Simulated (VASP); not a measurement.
# EuAl2Ge2 (P-3m1) in VASP: single point with PBEsol

Aim: the single point of EuAl2Ge2 with PBEsol.

All numbers are computed with VASP 6.6.1; they aren't measurements. Logs are shortened: lines on timing, memory, paths and dates and some standing lists are left out, and cuts for length are marked.

## Step 1: The cell of the first run

The structure is trigonal, space group P-3m1 (No. 164). Conventional cell: a = 4.207 Å, b = 4.207 Å, c = 6.972 Å, α = 90.00°, β = 90.00°, γ = 120.00°. Eu (site symmetry -3m) has 6 Ge at 3.03 Å and 6 Al at 3.52 Å within 4.0 Å. Al (site symmetry 3m) has 4 Ge at 2.54 to 2.61 Å and 3 Al at 3.06 Å and 3 Eu at 3.52 Å within 3.6 Å. Ge (site symmetry 3m) has 4 Al at 2.54 to 2.61 Å and 3 Eu at 3.03 Å within 3.4 Å.

## Step 2: Single point, PBEsol, collinear spin, ferromagnetic start

Input file INCAR:

```
PREC = Accurate
ENCUT = 520
EDIFF = 1E-6
ISMEAR = 0
SIGMA = 0.05
LREAL = F
LASPH = T
NELM = 150
ALGO = Normal
ISIF = 2
LWAVE = F
LCHARG = T
ISPIN = 2
MAGMOM = 7.41 0 0 0 0
LORBIT = 11
LMAXMIX = 6
GGA = PS
LELF = T
LVHAR = T
NBANDS = 38
```

Input file KPOINTS:

```
Automatic mesh
0
Gamma
  9 9 4
```

Input file POSCAR:

```
EuAl2Ge2
1.0
    4.2070601266     -0.0000000029      0.0000000000
   -2.1035300608      3.6434209463      0.0000000000
    0.0000000000      0.0000000000      6.9723822434
Eu Al Ge
1 2 2
Direct
    0.0000000000      0.0000000000      0.0000000000
    0.3333333333      0.6666666667      0.6336156580
    0.6666666667      0.3333333333      0.3663843420
    0.3333333333      0.6666666667      0.2593903286
    0.6666666667      0.3333333333      0.7406096714
```

Potentials or basis: VASP PAW PBE potentials, release 64 (Eu, Al, Ge_d).

The run is started by

```console
$ cat potpaw_PBE.64/Eu/POTCAR potpaw_PBE.64/Al/POTCAR potpaw_PBE.64/Ge_d/POTCAR > POTCAR
$ mpirun -np 1 vasp_std > vasp.out
```

OUTCAR:

```text
PREC = Accurate
   ENCUT = 520
   EDIFF = 1E-6
   ISMEAR = 0
   LREAL = F
   LASPH = T
   NELM = 150
   ISIF = 2
   ISPIN = 2
   LORBIT = 11
   GGA = PS

 ion  position               nearest neighbor table
   1  0.000  0.000  0.000-   4 3.03   5 3.03   4 3.03   5 3.03   5 3.03   4 3.03
   2  0.333  0.667  0.634-   5 2.54   5 2.54   5 2.54   4 2.61   3 3.06   3 3.06   3 3.06
   3  0.667  0.333  0.366-   4 2.54   4 2.54   4 2.54   5 2.61   2 3.06   2 3.06   2 3.06
   4  0.333  0.667  0.259-   3 2.54   3 2.54   3 2.54   2 2.61   1 3.03   1 3.03   1 3.03
   5  0.667  0.333  0.741-   2 2.54   2 2.54   2 2.54   3 2.61   1 3.03   1 3.03   1 3.03

  LATTYP: Found a hexagonal cell.
 ALAT       =     4.2070601266
 C/A-ratio  =     1.6573051094

  Lattice vectors:

 A1 = (   4.2070601266,  -0.0000000029,   0.0000000000)
 A2 = (  -2.1035300608,   3.6434209463,   0.0000000000)
 A3 = (   0.0000000000,   0.0000000000,   6.9723822434)

Analysis of symmetry for initial positions (statically):
=====================================================================
 Subroutine PRICEL returns:
 Original cell was already a primitive cell.

 Routine SETGRP: Setting up the symmetry group for a
 hexagonal supercell.

 Subroutine GETGRP returns: Found 12 space group operations
 (whereof 12 operations were pure point group operations)
 out of a pool of 24 trial point group operations.

The static configuration has the point symmetry D_3d.

Analysis of symmetry for dynamics (positions and initial velocities):
=====================================================================
 Subroutine PRICEL returns:
 Original cell was already a primitive cell.

 Routine SETGRP: Setting up the symmetry group for a
 hexagonal supercell.

 Subroutine GETGRP returns: Found 12 space group operations
 (whereof 12 operations were pure point group operations)
 out of a pool of 24 trial point group operations.

The dynamic configuration has the point symmetry D_3d.

Analysis of structural, dynamic, and magnetic symmetry:
=====================================================================
 Subroutine PRICEL returns:
 Original cell was already a primitive cell.

 Routine SETGRP: Setting up the symmetry group for a
 hexagonal supercell.

 Subroutine GETGRP returns: Found 12 space group operations
 (whereof 12 operations were pure point group operations)
 out of a pool of 24 trial point group operations.

The overall configuration has the point symmetry D_3d.

[... 135 lines left out ...]
 spin polarized calculation
 Gauss-broadening in eV      SIGMA  =   0.05
  energy-cutoff  :      520.00
  volume of cell :      106.87
 maximum number of plane-waves:      2898
   NGX = 15   NGY = 15   NGZ = 25

 number of electron      51.0000008 magnetization       6.8570306

 Free energy of the ion-electron system (eV)
  ---------------------------------------------------
  ext. energy  EPLUGINS =         0.00000000
  ---------------------------------------------------
  free energy    TOTEN  =       -32.10898514 eV

  energy without entropy =      -32.10581368  energy(sigma->0) =      -32.10739941

 E-fermi :   5.3387     XC(G=0): -10.3361

 val. band max:        5.3191644633   @ k =   0.0000   0.3333   0.2500
 cond. band min:       5.3563861943   @ k =   0.3333   0.0000   0.2500
 fundamental gap:      0.0372217310
 Fermi energy:         5.3386628738

 spin component 1

 k-point     1 :       0.0000    0.0000    0.0000
  band No.  band energies     occupation
      1     -35.8126      1.00000
      2     -18.6276      1.00000
      3     -18.6276      1.00000
      4     -18.6254      1.00000
      5     -18.6254      1.00000
      6     -18.6138      1.00000
[... 949 lines left out ...]
     36       9.7545      0.00000
     37      10.0783      0.00000

 [... further k-points ...]

 spin component 2

 k-point     1 :       0.0000    0.0000    0.0000
  band No.  band energies     occupation
      1     -32.8022      1.00000
      2     -18.6320      1.00000
      3     -18.6320      1.00000
      4     -18.6315      1.00000
      5     -18.6315      1.00000
      6     -18.6197      1.00000
[... 949 lines left out ...]
     36      10.5530      0.00000
     37      10.6399      0.00000

 [... further k-points ...]

 [bands above 37 left out]

------------------------ aborting loop because EDIFF is reached ----------------------------------------

  FORCE on cell =-STRESS in cart. coord.  units (eV):
  Direction    XX          YY          ZZ          XY          YZ          ZX
  --------------------------------------------------------------------------------------
  -------------------------------------------------------------------------------------
  Total       -0.0731563     -0.0731563     -0.1169529      0.0000000      0.0000000     -0.0000000
  in kB       -1.0967139     -1.0967139     -1.7532835      0.0000000      0.0000000     -0.0000000
  external PRESSURE =      -1.3155704 kB  Pullay stress =       0.0000000 kB

 VOLUME and BASIS-vectors are now :
 -----------------------------------------------------------------------------
  energy-cutoff  :      520.00
  volume of cell :      106.87
      direct lattice vectors                 reciprocal lattice vectors
     4.207060127 -0.000000003  0.000000000     0.237695676  0.137233662  0.000000000
    -2.103530061  3.643420946  0.000000000     0.000000000  0.274467325  0.000000000
     0.000000000  0.000000000  6.972382243     0.000000000  0.000000000  0.143423003

 POSITION                                       TOTAL-FORCE (eV/Angst)
 -----------------------------------------------------------------------------------
      0.00000      0.00000      0.00000         0.000000      0.000000      0.000000
      0.00000      2.42895      4.41781        -0.000000      0.000000      0.006961
      2.10353      1.21447      2.55457         0.000000     -0.000000     -0.006961
      0.00000      2.42895      1.80857        -0.000000     -0.000000     -0.001535
      2.10353      1.21447      5.16381         0.000000      0.000000      0.001535
 -----------------------------------------------------------------------------------
    total drift:                               -0.000000      0.000000      0.000000

  FREE ENERGIE OF THE ION-ELECTRON SYSTEM (eV)
  ---------------------------------------------------
  free  energy   TOTEN  =       -32.1089851354 eV

  energy  without entropy=      -32.1058136760  energy(sigma->0) =      -32.10739941

 total charge

# of ion       s       p       d       f       tot
--------------------------------------------------
    1        2.035   5.710   0.427   6.563  14.734
    2        0.402   0.352   0.000   0.000   0.755
    3        0.402   0.352   0.000   0.000   0.755
    4        1.133   1.381   9.994   0.000  12.507
    5        1.133   1.381   9.994   0.000  12.507
--------------------------------------------------
tot          5.105   9.177  20.415   6.563  41.259

 magnetization (x)

# of ion       s       p       d       f       tot
--------------------------------------------------
    1       -0.009  -0.096   0.094   6.525   6.515
    2       -0.001  -0.003   0.000   0.000  -0.004
    3       -0.001  -0.003   0.000   0.000  -0.004
    4       -0.007  -0.026   0.006   0.000  -0.028
    5       -0.007  -0.026   0.006   0.000  -0.028
--------------------------------------------------
tot         -0.025  -0.155   0.106   6.525   6.451
```

OSZICAR:

```text
N       E                     dE             d eps       ncg     rms          rms(c)
DAV:   1     0.412493196249E+03    0.41249E+03   -0.21335E+04  9130   0.472E+03
DAV:   2     0.705610007628E+02   -0.34193E+03   -0.30674E+03  8322   0.815E+02
DAV:   3    -0.205136888144E+02   -0.91075E+02   -0.88127E+02  8304   0.211E+02
DAV:   4    -0.289931219843E+02   -0.84794E+01   -0.83686E+01 11304   0.681E+01
DAV:   5    -0.300706341861E+02   -0.10775E+01   -0.10719E+01 12150   0.161E+01    0.347E+01
DAV:   6    -0.326454611198E+02   -0.25748E+01   -0.35201E+00 10082   0.178E+01    0.204E+01
DAV:   7    -0.321789631166E+02    0.46650E+00   -0.11804E+00 10328   0.102E+01    0.968E+00
DAV:   8    -0.324224094867E+02   -0.24345E+00   -0.16098E+00  9660   0.218E+01    0.988E+00
DAV:   9    -0.321053267310E+02    0.31708E+00   -0.91376E-01  9614   0.240E+01    0.345E+00
DAV:  10    -0.321273655905E+02   -0.22039E-01   -0.15510E-01 12018   0.394E+00    0.265E+00
DAV:  11    -0.321134074306E+02    0.13958E-01   -0.90193E-02  9634   0.450E+00    0.136E+00
DAV:  12    -0.321089613921E+02    0.44460E-02   -0.16096E-02 11952   0.166E+00    0.625E-01
DAV:  13    -0.321090076035E+02   -0.46211E-04   -0.24220E-03 11272   0.512E-01    0.321E-01
DAV:  14    -0.321090347207E+02   -0.27117E-04   -0.25302E-04 11680   0.972E-02    0.134E-01
DAV:  15    -0.321089884975E+02    0.46223E-04   -0.19748E-04  9588   0.186E-01    0.459E-02
DAV:  16    -0.321089884891E+02    0.84201E-08   -0.54113E-05 11210   0.938E-02    0.453E-02
DAV:  17    -0.321089853428E+02    0.31463E-05   -0.94774E-06  8402   0.402E-02    0.158E-02
DAV:  18    -0.321089851354E+02    0.20737E-06   -0.91711E-07  6954   0.102E-02
   1 F= -.32108985E+02 E0= -.32107399E+02  d E =-.317146E-02  mag=     6.8572
```

stdout:

```text
POSCAR found type information on POSCAR EuAlGe
 POSCAR found :  3 types and       5 ions
 scaLAPACK will be used
 -----------------------------------------------------------------------------
|                                                                             |
|                                                                             |
|     You enforced a specific xc type in the INCAR file but a different       |
|     I HOPE YOU KNOW WHAT YOU ARE DOING!                                     |
|                                                                             |
 -----------------------------------------------------------------------------

 LDA part: xc-table for (Slater+PW92), standard interpolation
 POSCAR, INCAR and KPOINTS ok, starting setup
 FFT: planning ... GRIDC
 FFT: planning ... GRID_SOFT
 FFT: planning ... GRID
 WAVECAR not read
 entering main loop
```

Wall time 15 min (1 thread of Intel Xeon 8259CL, shared host); peak memory 0.48 GiB.

What came out:

```
Free energy                                           : -32.1090 eV
Pressure                                              : -0.1 GPa
Largest force                                         : 0.007 eV/Å
Net moment                                            : 6.86 μB per cell
Site moments                                          : Eu +6.51; Al -0.00; Ge -0.03 μB
Valence electrons inside the program's atomic spheres : Eu 14.73; Al 0.76; Ge 12.51
```

Forces in eV/Å, atoms in the order of the input:
```
Eu   0.000  0.000  0.000
Al   0.000  0.000  0.007
Al   0.000  0.000 -0.007
Ge   0.000  0.000 -0.002
Ge   0.000  0.000  0.002
```

Caveat: the PAW data sets were made with another functional, which shifts forces and pressure a little; spin-orbit coupling is left out, which moves the levels of the heavy elements; semilocal functionals describe open f shells poorly, which spoils levels, moments and volumes. The state reached can hang on the start; a lower one may exist.
